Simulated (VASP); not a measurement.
# GaAs (F-43m) in VASP: single point with r2SCAN

Aim: the single point of GaAs with r2SCAN.

Everything below comes from runs of VASP 6.6.1. Logs are shortened: lines on timing, memory, paths and dates and some standing lists are left out, and cuts for length are marked.

**Experimental background.**

From “Evidence of valence band perturbations in GaAsN/GaAs(001): A combined variable-angle spectroscopic ellipsometry and modulated photoreflectance investigation”, 2008, arxiv:0805.2212, for a bulk crystal of GaAs at 300 K: band gap 1.418 ± 0.005 eV (direct).

The runs below are set against these values where they give the same quantity.

## (1) The crystal as given

It takes space group F-43m (No. 216, cubic). Conventional cell: a = 5.654 Å, b = 5.654 Å, c = 5.654 Å, α = 90.00°, β = 90.00°, γ = 90.00°. Around Ga (site symmetry -43m) lie 4 As at 2.45 Å. As (site symmetry -43m) has 4 Ga at 2.45 Å as nearest neighbours.

## (2) Single point, r2SCAN

Contents of POSCAR:

```
GaAs
1.0
    0.0000000000      2.8268500000      2.8268500000
    2.8268500000      0.0000000000      2.8268500000
    2.8268500000      2.8268500000      0.0000000000
Ga As
1 1
Direct
    0.0000000000      0.0000000000      0.0000000000
    0.2500000000      0.2500000000      0.2500000000
```

Contents of INCAR.step1:

```
SYSTEM = GaAs
PREC     = Accurate       ! precision mode
ENCUT    = 520            ! plane-wave cutoff, eV
ISMEAR   = 0              ! smearing method
SIGMA    = 0.01           ! smearing width, eV
LREAL    = .False.        ! projectors in reciprocal space
LASPH    = .True.         ! aspherical terms in the spheres
NELM     = 100            ! most SCF steps
NBANDS   = 16             ! bands
GGA      = PE             ! functional
ALGO     = Normal         ! electronic algorithm
EDIFF    = 1E-4           ! SCF threshold, eV
LWAVE    = .True.         ! write WAVECAR
LCHARG   = .False.        ! write CHGCAR
LUSENCCL = .False.
```

Contents of INCAR.step2:

```
SYSTEM = GaAs
PREC     = Accurate       ! precision mode
ENCUT    = 520            ! plane-wave cutoff, eV
EDIFF    = 1E-7           ! SCF threshold, eV
ISMEAR   = 0              ! smearing method
SIGMA    = 0.01           ! smearing width, eV
LREAL    = .False.        ! projectors in reciprocal space
LASPH    = .True.         ! aspherical terms in the spheres
NELM     = 100            ! most SCF steps
ALGO     = Normal         ! electronic algorithm
ISIF     = 2              ! what is computed and relaxed
LWAVE    = .False.        ! write WAVECAR
LCHARG   = .False.        ! write CHGCAR
METAGGA  = R2SCAN         ! meta-GGA
LMIXTAU  = .True.       
NBANDS   = 16             ! bands
ISTART   = 1            
LUSENCCL = .False.
```

Contents of KPOINTS:

```
regular mesh
0
Gamma
  6 6 6
  0 0 0
```

Potentials or basis: VASP PAW PBE potentials, release 64 (Ga_d, As).

The run is started by

```console
$ cat potpaw_PBE.64/Ga_d/POTCAR potpaw_PBE.64/As/POTCAR > POTCAR
$ cp INCAR.step1 INCAR
$ mpirun -np 1 vasp_std > vasp.out
$ cp INCAR.step2 INCAR
$ mpirun -np 1 vasp_std > vasp.out
```

OUTCAR:

```text
SYSTEM = GaAs
   PREC = Accurate
   ENCUT = 520
   EDIFF = 1E-7
   ISMEAR = 0
   LREAL = .False.
   LASPH = .True.
   NELM = 100
   ISIF = 2
   METAGGA = R2SCAN
   ISTART = 1

 ion  position               nearest neighbor table
   1  0.000  0.000  0.000-   2 2.45   2 2.45   2 2.45   2 2.45
   2  0.250  0.250  0.250-   1 2.45   1 2.45   1 2.45   1 2.45

  LATTYP: Found a face centered cubic cell.
 ALAT       =     5.6537000000

  Lattice vectors:

 A1 = (   0.0000000000,   2.8268500000,   2.8268500000)
 A2 = (   2.8268500000,   0.0000000000,   2.8268500000)
 A3 = (   2.8268500000,   2.8268500000,   0.0000000000)

Analysis of symmetry for initial positions (statically):
=====================================================================
 Subroutine PRICEL returns:
 Original cell was already a primitive cell.

 Routine SETGRP: Setting up the symmetry group for a
 face centered cubic supercell.

 Subroutine GETGRP returns: Found 24 space group operations
 (whereof 24 operations were pure point group operations)
 out of a pool of 48 trial point group operations.

The static configuration has the point symmetry T_d .

Analysis of symmetry for dynamics (positions and initial velocities):
=====================================================================
 Subroutine PRICEL returns:
 Original cell was already a primitive cell.

 Routine SETGRP: Setting up the symmetry group for a
 face centered cubic supercell.

 Subroutine GETGRP returns: Found 24 space group operations
 (whereof 24 operations were pure point group operations)
 out of a pool of 48 trial point group operations.

The dynamic configuration has the point symmetry T_d .

 Subroutine INISYM returns: Found 24 space group operations
 (whereof 24 operations are pure point group operations),
 and found     1 'primitive' translations

----------------------------------------------------------------------------------------

                                     Primitive cell

  volume of cell :      45.1792

  direct lattice vectors                    reciprocal lattice vectors
     0.000000000  2.826850000  2.826850000    -0.176875321  0.176875321  0.176875321
     2.826850000  0.000000000  2.826850000     0.176875321 -0.176875321  0.176875321
     2.826850000  2.826850000  0.000000000     0.176875321  0.176875321 -0.176875321

  length of vectors
     3.997769609  3.997769609  3.997769609     0.306357042  0.306357042  0.306357042

  position of ions in fractional coordinates (direct lattice)
     0.000000000  0.000000000  0.000000000
     0.250000000  0.250000000  0.250000000

  ion indices of the primitive-cell ions
   primitive index   ion index
                 1           1
                 2           2

----------------------------------------------------------------------------------------

 KPOINTS: regular mesh

Automatic generation of k-mesh.
 Grid dimensions read from file:
 generate k-points for:    6    6    6

 Generating k-lattice:

  Cartesian coordinates                     Fractional coordinates (reciprocal lattice)
    -0.029479220  0.029479220  0.029479220     0.166666667  0.000000000  0.000000000
     0.029479220 -0.029479220  0.029479220     0.000000000  0.166666667  0.000000000
     0.029479220  0.029479220 -0.029479220     0.000000000  0.000000000  0.166666667

  Length of vectors
     0.051059507  0.051059507  0.051059507

  Shift w.r.t. Gamma in fractional coordinates (k-lattice)
     0.000000000  0.000000000  0.000000000

 Subroutine IBZKPT returns following result:
 ===========================================

 Found     16 irreducible k-points:

 Following reciprocal coordinates:
            Coordinates               Weight
  0.000000  0.000000  0.000000      1.000000
  0.166667  0.000000  0.000000      8.000000
  0.333333  0.000000  0.000000      8.000000
  0.500000  0.000000  0.000000      4.000000
  0.166667  0.166667  0.000000      6.000000
  0.333333  0.166667  0.000000     24.000000
[... 8 lines left out ...]
 -0.333333  0.333333  0.166667     24.000000
 -0.333333  0.500000  0.166667     12.000000
   k-points           NKPTS =     16   k-points in BZ     NKDIM =     16   number of bands    NBANDS=     16
   number of dos      NEDOS =    301   number of ions     NIONS =      2
   total plane-waves  NPLWV =  27000
   dimension x,y,z NGX =    30 NGY =   30 NGZ =   30
   dimension x,y,z NGXF=    60 NGYF=   60 NGZF=   60
   ions per type =               1   1
   NGX,Y,Z   is equivalent  to a cutoff of  12.48, 12.48, 12.48 a.u.
   NGXF,Y,Z  is equivalent  to a cutoff of  24.95, 24.95, 24.95 a.u.
 SYSTEM =  GaAs
   PREC   = accura    normal or accurate (medium, high low for compatibility)
   ISTART =      1    job   : 0-new  1-cont  2-samecut
   ICHARG =      0    charge: 1-file 2-atom 10-const
   ISPIN  =      1    spin polarized calculation?
   LNONCOLLINEAR =      F non collinear calculations
   LSORBIT =      F    spin-orbit coupling
   LASPH  =      T    aspherical Exc in radial PAW
   ENCUT  =  520.0 eV  38.22 Ry    6.18 a.u.   7.43  7.43  7.43*2*pi/ulx,y,z
   NELM   =    100;   NELMIN=  2; NELMDL=  0     # of ELM steps
   EDIFF  = 0.1E-06   stopping-criterion for ELM
   LREAL  =      F    real-space projection
   EDIFFG = 0.1E-05   stopping-criterion for IOM
   NSW    =      0    number of steps for IOM
   IBRION =     -1    ionic relax: 0-MD 1-quasi-New 2-CG
   NFREE  =      0    steps in history (QN), initial steepest desc. (CG)
   ISIF   =      2    stress and relaxation
   ISYM   =      2    0-nonsym 1-usesym 2-fastsym
   POTIM  = 0.5000    time-step for ionic-motion
   TEBEG  =    0.0;   TEEND  =   0.0 temperature during run
   PSTRESS=    0.0 pullay stress
   NELECT =      18.0000    total number of electrons
   NUPDOWN=      -1.0000    fix difference up-down
   EMIN   =  10.00;   EMAX   =-10.00  energy-range for DOS
   EFERMI =   0.00;   METHOD = LEGACY
   ISMEAR =     0;   SIGMA  =   0.01  broadening in eV -4-tet -1-fermi 0-gaus
   EFERMI_NEDOS =   21; number of points for ismear=-14 and -15
   IALGO  =     38    algorithm
   IMIX   =      4    mixing-type and parameters
     AMIX     =   0.40;   BMIX     =  1.00
     AMIX_MAG =   1.60;   BMIX_MAG =  1.00
  volume/ion in A,a.u.               =      22.59       152.44
  Fermi-wavevector in a.u.,A,eV,Ry     =   1.204628  2.276417 19.743799  1.451128
  Thomas-Fermi vector in A             =   2.340347
   LORBIT       =      0    0 simple, 1 ext, 2 COOP (PROOUT), +10 PAW based schemes
   METAGGA = R2SCAN    functional components
   LHFCALC =     F    Hartree Fock is set to
   AEXX    =    0.0000 exact exchange contribution
   IVDW    =     0    specifies the selected vdW correction
   LEPSILON=     F    determine dielectric tensor
   LRPA    =     F    only Hartree local field effects (RPA)
 non-spin polarized calculation
 Gauss-broadening in eV      SIGMA  =   0.01
  energy-cutoff  :      520.00
  volume of cell :       45.18
 maximum number of plane-waves:      1243
 NGX is ok and might be reduce to    30
   NGX = 15   NGY = 15   NGZ = 15

 number of electron      17.9999995 magnetization

 Free energy of the ion-electron system (eV)
  ---------------------------------------------------
  ext. energy  EPLUGINS =         0.00000000
  ---------------------------------------------------
  free energy    TOTEN  =       -27.03555420 eV

  energy without entropy =      -27.03555420  energy(sigma->0) =      -27.03555420

 E-fermi :   3.7906     XC(G=0): -10.2527

 val. band max:        3.6855972221   @ k =   0.0000   0.0000   0.0000
 cond. band min:       4.6810702151   @ k =   0.0000   0.0000   0.0000
 fundamental gap:      0.9954729929
 Fermi energy:         3.7906390829

 k-point     1 :       0.0000    0.0000    0.0000
  band No.  band energies     occupation
      1     -11.5588      2.00000
      2     -11.5588      2.00000
      3     -11.5587      2.00000
      4     -11.4695      2.00000
      5     -11.4695      2.00000
      6      -9.5245      2.00000
[... 8 lines left out ...]
     15      14.3128      0.00000
     16      14.3128      0.00000

 k-point     2 :       0.1667    0.0000    0.0000
  band No.  band energies     occupation
      1     -11.5843      2.00000
      2     -11.5524      2.00000
      3     -11.5524      2.00000
      4     -11.4696      2.00000
      5     -11.4696      2.00000
      6      -9.1868      2.00000
[... 8 lines left out ...]
     15      13.2453      0.00000
     16      13.2881      0.00000

 k-point     3 :       0.3333    0.0000    0.0000
  band No.  band energies     occupation
      1     -11.6277      2.00000
      2     -11.5416      2.00000
      3     -11.5416      2.00000
      4     -11.4678      2.00000
      5     -11.4678      2.00000
      6      -8.3183      2.00000
[... 8 lines left out ...]
     15      13.9103      0.00000
     16      13.9103      0.00000

 k-point     4 :       0.5000    0.0000    0.0000
  band No.  band energies     occupation
      1     -11.6468      2.00000
      2     -11.5375      2.00000
      3     -11.5375      2.00000
      4     -11.4656      2.00000
      5     -11.4656      2.00000
      6      -7.6720      2.00000
[... 8 lines left out ...]
     15      16.2459      0.00000
     16      16.2460      0.00000

 k-point     5 :       0.1667    0.1667    0.0000
  band No.  band energies     occupation
      1     -11.5974      2.00000
      2     -11.5461      2.00000
      3     -11.5460      2.00000
      4     -11.4750      2.00000
      5     -11.4660      2.00000
      6      -9.0744      2.00000
[... 8 lines left out ...]
     15      14.0220      0.00000
     16      14.7825      0.00000

 k-point     6 :       0.3333    0.1667    0.0000
  band No.  band energies     occupation
      1     -11.6311      2.00000
      2     -11.5366      2.00000
      3     -11.5341      2.00000
      4     -11.4780      2.00000
      5     -11.4634      2.00000
      6      -8.3703      2.00000
[... 8 lines left out ...]
     15      15.1316      0.00000
     16      15.1940      0.00000
[... 115 lines left out ...]
 k-point    13 :       0.5000    0.5000    0.0000
  band No.  band energies     occupation
      1     -11.6802      2.00000
      2     -11.5060      2.00000
      3     -11.5060      2.00000
      4     -11.4964      2.00000
      5     -11.4556      2.00000
      6      -6.8951      2.00000
[... 8 lines left out ...]
     15      17.7074      0.00000
     16      17.7173      0.00000

 k-point    14 :       0.5000    0.3333    0.1667
  band No.  band energies     occupation
      1     -11.6533      2.00000
      2     -11.5290      2.00000
      3     -11.5221      2.00000
      4     -11.4804      2.00000
      5     -11.4630      2.00000
      6      -7.6235      2.00000
[... 8 lines left out ...]
     15      15.4836      0.00000
     16      17.5732      0.00000

 k-point    15 :      -0.3333    0.3333    0.1667
  band No.  band energies     occupation
      1     -11.6616      2.00000
      2     -11.5279      2.00000
      3     -11.5167      2.00000
      4     -11.4779      2.00000
      5     -11.4655      2.00000
      6      -7.0949      2.00000
[... 8 lines left out ...]
     15      16.6129      0.00000
     16      17.1106      0.00000

 k-point    16 :      -0.3333    0.5000    0.1667
  band No.  band energies     occupation
      1     -11.6709      2.00000
      2     -11.5196      2.00000
      3     -11.5098      2.00000
      4     -11.4855      2.00000
      5     -11.4617      2.00000
      6      -6.8503      2.00000
[... 8 lines left out ...]
     15      16.5568      0.00000
     16      17.8385      0.00000

------------------------ aborting loop because EDIFF is reached ----------------------------------------

  FORCE on cell =-STRESS in cart. coord.  units (eV):
  Direction    XX          YY          ZZ          XY          YZ          ZX
  --------------------------------------------------------------------------------------
  -------------------------------------------------------------------------------------
  Total        0.1718396      0.1718396      0.1718396      0.0000000     -0.0000000      0.0000000
  in kB        6.0939045      6.0939045      6.0939045      0.0000000     -0.0000000      0.0000000
  external PRESSURE =       6.0939045 kB  Pullay stress =       0.0000000 kB

 VOLUME and BASIS-vectors are now :
 -----------------------------------------------------------------------------
  energy-cutoff  :      520.00
  volume of cell :       45.18
      direct lattice vectors                 reciprocal lattice vectors
     0.000000000  2.826850000  2.826850000    -0.176875321  0.176875321  0.176875321
     2.826850000  0.000000000  2.826850000     0.176875321 -0.176875321  0.176875321
     2.826850000  2.826850000  0.000000000     0.176875321  0.176875321 -0.176875321

 POSITION                                       TOTAL-FORCE (eV/Angst)
 -----------------------------------------------------------------------------------
      0.00000      0.00000      0.00000         0.000000      0.000000      0.000000
      1.41342      1.41342      1.41342        -0.000000     -0.000000     -0.000000
 -----------------------------------------------------------------------------------
    total drift:                                0.000001      0.000001      0.000001

  FREE ENERGIE OF THE ION-ELECTRON SYSTEM (eV)
  ---------------------------------------------------
  free  energy   TOTEN  =       -27.0355542038 eV

  energy  without entropy=      -27.0355542038  energy(sigma->0) =      -27.03555420
```

Run time: 49 s. Hardware: 1 × NVIDIA H100 80GB with 1 thread of AMD EPYC 7R13 (Zen 3), shared host; peak memory 1.2 GiB.

What came out:

- Free energy: -27.0356 eV
- Pressure: 0.6 GPa
- Band gap on the k mesh: 1.00 eV, direct

Levels at points of the mesh, in eV from the valence-band top:
```
           k point  band 6  band 7  band 8  band 9  band 10  band 11  band 12  band 13
(0.00, 0.00, 0.00)  -13.21    0.00    0.00    0.00     1.00     4.04     4.04     4.04
(0.50, 0.00, 0.00)  -11.36   -6.82   -1.19   -1.19     1.36     4.98     4.98     8.29
(0.50, 0.50, 0.00)  -10.58   -7.00   -2.78   -2.78     1.75     1.95    10.86    10.86
```

Caveat: the PAW data sets were made with another functional, which shifts forces and pressure a little.

## (3) Comparison with measurements

Step 2. A measured gap of GaAs is 1.418 eV (direct; 300 K; “Evidence of valence band perturbations in GaAsN/GaAs(001): A combined variable-angle spectroscopic ellipsometry and modulated photoreflectance investigation”, 2008, arxiv:0805.2212); the calculated 1.00 eV misses it by -0.42 eV. 3 values of this kind are on record (1.412 to 1.51 eV); this one was drawn at random among those near their median, those with a stated uncertainty first. Spin-orbit coupling on As, Ga is left out. The value is that of r2SCAN on a finite k mesh, which can miss the band edges, without temperature or zero-point motion.
